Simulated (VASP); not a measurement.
# Co3W (Pm-3m) in VASP: notebook, part 2 of 2

VASP 6.6.1. The steps go on from the part before.

**5. Single point, PBEsol, collinear spin, ferromagnetic start**

INCAR reads:

```
SYSTEM = Co3W
PREC = Accurate
ENCUT = 520
EDIFF = 1E-7
ISMEAR = -1
SIGMA = 0.1
LREAL = .FALSE.
LASPH = .TRUE.
NELM = 150
ALGO = Normal
ISIF = 2
LWAVE = .FALSE.
LCHARG = .FALSE.
ISPIN = 2
MAGMOM = 2.15 2.15 2.15 0.67
LORBIT = 11
NUPDOWN = 6.8
LMAXMIX = 4
GGA = PS
NBANDS = 32
```

KPOINTS reads:

```
Automatic mesh
0
G
  7 7 7
  0 0 0
```

POSCAR reads:

```
Co3W
1.0
    3.5668700000      0.0000000000      0.0000000000
    0.0000000000      3.5668700000      0.0000000000
    0.0000000000      0.0000000000      3.5668700000
Co W
3 1
Direct
    0.5000000000      0.5000000000      0.0000000000
    0.5000000000      0.0000000000      0.5000000000
    0.0000000000      0.5000000000      0.5000000000
    0.0000000000      0.0000000000      0.0000000000
```

Potentials or basis: VASP PAW PBE potentials, release 64 (Co, W_sv).

On the command line:

```console
$ cat potpaw_PBE.64/Co/POTCAR potpaw_PBE.64/W_sv/POTCAR > POTCAR
$ mpirun -np 1 vasp_std > vasp.out
```

OUTCAR:

```text
SYSTEM = Co3W
   PREC = Accurate
   ENCUT = 520
   EDIFF = 1E-7
   ISMEAR = -1
   LREAL = .FALSE.
   LASPH = .TRUE.
   NELM = 150
   ISIF = 2
   ISPIN = 2
   LORBIT = 11
   NUPDOWN = 6.8
   GGA = PS

 ion  position               nearest neighbor table
   1  0.500  0.500  0.000-   2 2.52   3 2.52   4 2.52   2 2.52   3 2.52   2 2.52   4 2.52   2 2.52
                             3 2.52   4 2.52   3 2.52   4 2.52
   2  0.500  0.000  0.500-   1 2.52   3 2.52   4 2.52   1 2.52   4 2.52   1 2.52   3 2.52   1 2.52
                             3 2.52   4 2.52   4 2.52   3 2.52
   3  0.000  0.500  0.500-   1 2.52   2 2.52   4 2.52   1 2.52   4 2.52   2 2.52   4 2.52   4 2.52
                             1 2.52   2 2.52   1 2.52   2 2.52
   4  0.000  0.000  0.000-   1 2.52   2 2.52   3 2.52   2 2.52   3 2.52   1 2.52   3 2.52   3 2.52
                             1 2.52   2 2.52   2 2.52   1 2.52

  LATTYP: Found a simple cubic cell.
 ALAT       =     3.5668700000

  Lattice vectors:

 A1 = (   3.5668700000,   0.0000000000,   0.0000000000)
 A2 = (   0.0000000000,   3.5668700000,   0.0000000000)
 A3 = (   0.0000000000,   0.0000000000,   3.5668700000)

Analysis of symmetry for initial positions (statically):
=====================================================================
 Subroutine PRICEL returns:
 Original cell was already a primitive cell.

 Routine SETGRP: Setting up the symmetry group for a
 simple cubic supercell.

 Subroutine GETGRP returns: Found 48 space group operations
 (whereof 48 operations were pure point group operations)
 out of a pool of 48 trial point group operations.

The static configuration has the point symmetry O_h .

Analysis of symmetry for dynamics (positions and initial velocities):
=====================================================================
 Subroutine PRICEL returns:
 Original cell was already a primitive cell.

 Routine SETGRP: Setting up the symmetry group for a
 simple cubic supercell.

 Subroutine GETGRP returns: Found 48 space group operations
 (whereof 48 operations were pure point group operations)
 out of a pool of 48 trial point group operations.

The dynamic configuration has the point symmetry O_h .

Analysis of structural, dynamic, and magnetic symmetry:
=====================================================================
 Subroutine PRICEL returns:
 Original cell was already a primitive cell.

 Routine SETGRP: Setting up the symmetry group for a
 simple cubic supercell.

 Subroutine GETGRP returns: Found 48 space group operations
 (whereof 48 operations were pure point group operations)
 out of a pool of 48 trial point group operations.

The overall configuration has the point symmetry O_h .

 Subroutine INISYM returns: Found 48 space group operations
 (whereof 48 operations are pure point group operations),
 and found     1 'primitive' translations

----------------------------------------------------------------------------------------

                                     Primitive cell

  volume of cell :      45.3797

  direct lattice vectors                    reciprocal lattice vectors
     3.566870000  0.000000000  0.000000000     0.280357849  0.000000000  0.000000000
     0.000000000  3.566870000  0.000000000     0.000000000  0.280357849  0.000000000
     0.000000000  0.000000000  3.566870000     0.000000000  0.000000000  0.280357849

  length of vectors
     3.566870000  3.566870000  3.566870000     0.280357849  0.280357849  0.280357849
[... 81 lines left out ...]
   LREAL  =      F    real-space projection
   EDIFFG = 0.1E-05   stopping-criterion for IOM
   NSW    =      0    number of steps for IOM
   IBRION =     -1    ionic relax: 0-MD 1-quasi-New 2-CG
   NFREE  =      0    steps in history (QN), initial steepest desc. (CG)
   ISIF   =      2    stress and relaxation
   ISYM   =      2    0-nonsym 1-usesym 2-fastsym
   POTIM  = 0.5000    time-step for ionic-motion
   TEBEG  =    0.0;   TEEND  =   0.0 temperature during run
   PSTRESS=    0.0 pullay stress
   NELECT =      41.0000    total number of electrons
   NUPDOWN=       6.8000    fix difference up-down
   EMIN   =  10.00;   EMAX   =-10.00  energy-range for DOS
   EFERMI =   0.00;   METHOD = LEGACY
   ISMEAR =    -1;   SIGMA  =   0.10  broadening in eV -4-tet -1-fermi 0-gaus
   EFERMI_NEDOS =   21; number of points for ismear=-14 and -15
   IALGO  =     38    algorithm
   IMIX   =      4    mixing-type and parameters
     AMIX     =   0.40;   BMIX     =  1.00
     AMIX_MAG =   1.60;   BMIX_MAG =  1.00
  volume/ion in A,a.u.               =      11.34        76.56
  Fermi-wavevector in a.u.,A,eV,Ry     =   1.582640  2.990756 34.079189  2.504750
  Thomas-Fermi vector in A             =   2.682532
   LORBIT       =     11    0 simple, 1 ext, 2 COOP (PROOUT), +10 PAW based schemes
   GGA     = PS    functional components
   LHFCALC =     F    Hartree Fock is set to
   AEXX    =    0.0000 exact exchange contribution
   IVDW    =     0    specifies the selected vdW correction
   LEPSILON=     F    determine dielectric tensor
   LRPA    =     F    only Hartree local field effects (RPA)
 spin polarized calculation
  energy-cutoff  :      520.00
  volume of cell :       45.38
 maximum number of plane-waves:      1241
 NGX is ok and might be reduce to    28
   NGX = 13   NGY = 13   NGZ = 13

 number of electron      41.0000028 magnetization       6.7999993

 Free energy of the ion-electron system (eV)
  ---------------------------------------------------
  ext. energy  EPLUGINS =         0.00000000
  ---------------------------------------------------
  free energy    TOTEN  =       -34.70216563 eV

  energy without entropy =      -34.51798006  energy(sigma->0) =      -34.61007285

 E-fermi :  10.7649     XC(G=0): -14.0141

 val. band max:       12.0796644292   @ k =   0.2857   0.0000   0.0000
 cond. band min:      10.7727182452   @ k =   0.2857   0.2857   0.2857
 fundamental gap:     -1.3069461840
 Fermi energy:        12.1198584182

 spin component 1

 k-point     1 :       0.0000    0.0000    0.0000
  band No.  band energies     occupation
      1     -62.0188      1.00000
      2     -26.3611      1.00000
      3     -26.3611      1.00000
      4     -26.3611      1.00000
      5       1.6495      1.00000
      6       4.9398      1.00000
[... 689 lines left out ...]
     31      21.1604      0.00000
     32      21.5888      0.00000
 Fermi energy:        10.7649377790

 spin component 2

 k-point     1 :       0.0000    0.0000    0.0000
  band No.  band energies     occupation
      1     -61.6679      1.00000
      2     -25.9006      1.00000
      3     -25.9006      1.00000
      4     -25.9006      1.00000
      5       2.1035      1.00000
      6       6.0909      1.00000
[... 689 lines left out ...]
     31      21.9458      0.00000
     32      22.3820      0.00000

------------------------ aborting loop because EDIFF is reached ----------------------------------------

  FORCE on cell =-STRESS in cart. coord.  units (eV):
  Direction    XX          YY          ZZ          XY          YZ          ZX
  --------------------------------------------------------------------------------------
  -------------------------------------------------------------------------------------
  Total        6.9175492      6.9175492      6.9175492      0.0000000     -0.0000000      0.0000000
  in kB      244.2311173    244.2311173    244.2311173      0.0000000     -0.0000000      0.0000000
  external PRESSURE =     244.2311173 kB  Pullay stress =       0.0000000 kB

 VOLUME and BASIS-vectors are now :
 -----------------------------------------------------------------------------
  energy-cutoff  :      520.00
  volume of cell :       45.38
      direct lattice vectors                 reciprocal lattice vectors
     3.566870000  0.000000000  0.000000000     0.280357849  0.000000000  0.000000000
     0.000000000  3.566870000  0.000000000     0.000000000  0.280357849  0.000000000
     0.000000000  0.000000000  3.566870000     0.000000000  0.000000000  0.280357849

 POSITION                                       TOTAL-FORCE (eV/Angst)
 -----------------------------------------------------------------------------------
      1.78344      1.78344      0.00000         0.000000      0.000000      0.000000
      1.78344      0.00000      1.78344         0.000000      0.000000      0.000000
      0.00000      1.78344      1.78344         0.000000      0.000000      0.000000
      0.00000      0.00000      0.00000         0.000000      0.000000      0.000000
 -----------------------------------------------------------------------------------
    total drift:                                0.000000      0.000000      0.000000

  FREE ENERGIE OF THE ION-ELECTRON SYSTEM (eV)
  ---------------------------------------------------
  free  energy   TOTEN  =       -34.7021656347 eV

  energy  without entropy=      -34.5179800561  energy(sigma->0) =      -34.61007285

 total charge

# of ion       s       p       d       tot
------------------------------------------
    1        0.547   0.640   7.244   8.431
    2        0.547   0.640   7.244   8.431
    3        0.547   0.640   7.244   8.431
    4        2.419   6.345   3.490  12.254
--------------------------------------------------
tot          4.062   8.265  25.221  37.547

 magnetization (x)

# of ion       s       p       d       tot
------------------------------------------
    1        0.024   0.066   1.851   1.942
    2        0.024   0.066   1.851   1.942
    3        0.024   0.066   1.851   1.942
    4       -0.000   0.040   0.720   0.760
--------------------------------------------------
tot          0.073   0.239   6.273   6.585
```

It took 73 s on 1 thread of AMD EPYC 7R13, shared host; peak memory 0.17 GiB.

Results:

```
Free energy                                           : -34.7022 eV
Pressure                                              : 24.4 GPa
Net moment                                            : 6.80 μB per cell
Site moments                                          : Co +1.94; W +0.76 μB
Valence electrons inside the program's atomic spheres : Co 8.43; W 12.25
```

Caveat: the cell stands under pressure; the PAW data sets were made with another functional, which shifts forces and pressure a little; spin-orbit coupling is left out, which moves the levels of the heavy elements; the total moment is fixed, so each spin has its own Fermi level.

**6. Single point, PBEsol, collinear spin, ferromagnetic start**

INCAR reads:

```
  PREC = Accurate
  ENCUT = 520
  EDIFF = 1E-7
  ISMEAR = -1
  SIGMA = 0.1
  LREAL = F
  LASPH = T
  NELM = 150
  ALGO = Normal
  ISIF = 2
  LWAVE = F
  LCHARG = F
  ISPIN = 2
  MAGMOM = 2.59 2.59 2.59 1.31
  LORBIT = 11
  NUPDOWN = 9.0
  LMAXMIX = 4
  GGA = PS
  NBANDS = 32
```

KPOINTS reads:

```
Automatic mesh
0
Gamma
  7 7 7
```

POSCAR is that of step 5.

Potentials or basis: VASP PAW PBE potentials, release 64 (Co, W_sv).

On the command line:

```console
$ cat potpaw_PBE.64/Co/POTCAR potpaw_PBE.64/W_sv/POTCAR > POTCAR
$ mpirun -np 1 vasp_std > vasp.out
```

It took 66 s on 1 thread of AMD EPYC 7R13, shared host; peak memory 0.17 GiB.

Results (log left out):

* Free energy: -32.4497 eV
* Pressure: 40.4 GPa
* Net moment: 9.00 μB per cell
* Site moments: Co +2.37; W +1.50 μB
* Valence electrons inside the program's atomic spheres: Co 8.39; W 12.37

Caveat: the cell stands under pressure; the PAW data sets were made with another functional, which shifts forces and pressure a little; spin-orbit coupling is left out, which moves the levels of the heavy elements; the total moment is fixed, so each spin has its own Fermi level.

**7. Overview**

| spin | fixed moment (μB) | pressure (GPa) | moment (μB) |
| --- | --- | --- | --- |
| collinear, zero start | 0.0 | -4.4 | 0.00 |
| collinear, ferromagnetic start | 2.2 | 0.0 | 2.20 |
| collinear, ferromagnetic start | 4.5 | 10.3 | 4.50 |
| collinear, ferromagnetic start | 6.8 | 24.4 | 6.80 |
| collinear, ferromagnetic start | 9.0 | 40.4 | 9.00 |

Alike in all rows: task single point; level PBEsol; potentials or basis VASP PAW PBE potentials, release 64 (Co, W_sv); cell as given; k mesh 7 × 7 × 7; cutoff (eV) 520; smearing fermi-dirac 0.1 eV.

Caveats: the PAW data sets were made with another functional, which shifts forces and pressure a little; spin-orbit coupling is left out, which moves the levels of the heavy elements; the total moment is fixed, so each spin has its own Fermi level; the cell stands under pressure (at least some runs); the cell stands under tension (at least some runs).

Total energies depend on the potentials used, so only differences within one code and one set of settings carry meaning.
